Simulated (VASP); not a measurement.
A run of VASP 6.6.1:

File INCAR:

```
PREC = Accurate
ENCUT = 520
EDIFF = 1E-6
ISMEAR = -1
SIGMA = 0.05
LREAL = False
LASPH = True
NELM = 100
ALGO = Fast
ISIF = 2
LWAVE = False
LCHARG = False
LDIPOL = True
IDIPOL = 3
DIPOL = 0.5 0.5 0.500
GGA = PS
```

File KPOINTS:

```
Automatic mesh
0
Gamma
  8 8 1
```

File POSCAR:

```
Ag3Pt4
1.0
    2.7953457527      0.0000000000      0.0000000000
   -1.3976728764      2.4208404343      0.0000000000
    0.0000000000      0.0000000000     29.2394945589
Pt Ag
4 3
Direct
    0.3333333333      0.6666666667      0.2565023819
    0.0000000000      0.0000000000      0.4188341273
    0.6666666667      0.3333333333      0.5811658727
    0.3333333333      0.6666666667      0.7434976181
    0.6666666667      0.3333333333      0.3376682546
    0.3333333333      0.6666666667      0.5000000000
    0.0000000000      0.0000000000      0.6623317454
```

Potentials or basis: VASP PAW PBE potentials, release 64 (Pt, Ag).

The run is started by

```sh
$ cat potpaw_PBE.64/Pt/POTCAR potpaw_PBE.64/Ag/POTCAR > POTCAR
$ mpirun -np 1 vasp_std > vasp.out
```

Hardware: 1 thread of Intel(R) Xeon(R) Platinum 8375C CPU @ 2.90GHz (Ice Lake), on a shared host.

Problem. How long does it take, and how much memory?

Solution. Run time: 4 min on 1 thread of Intel(R) Xeon(R) Platinum 8375C CPU @ 2.90GHz (Ice Lake), with other jobs on the host, peak memory 0.39 GiB. Counts: scf iterations 26, k points 10.
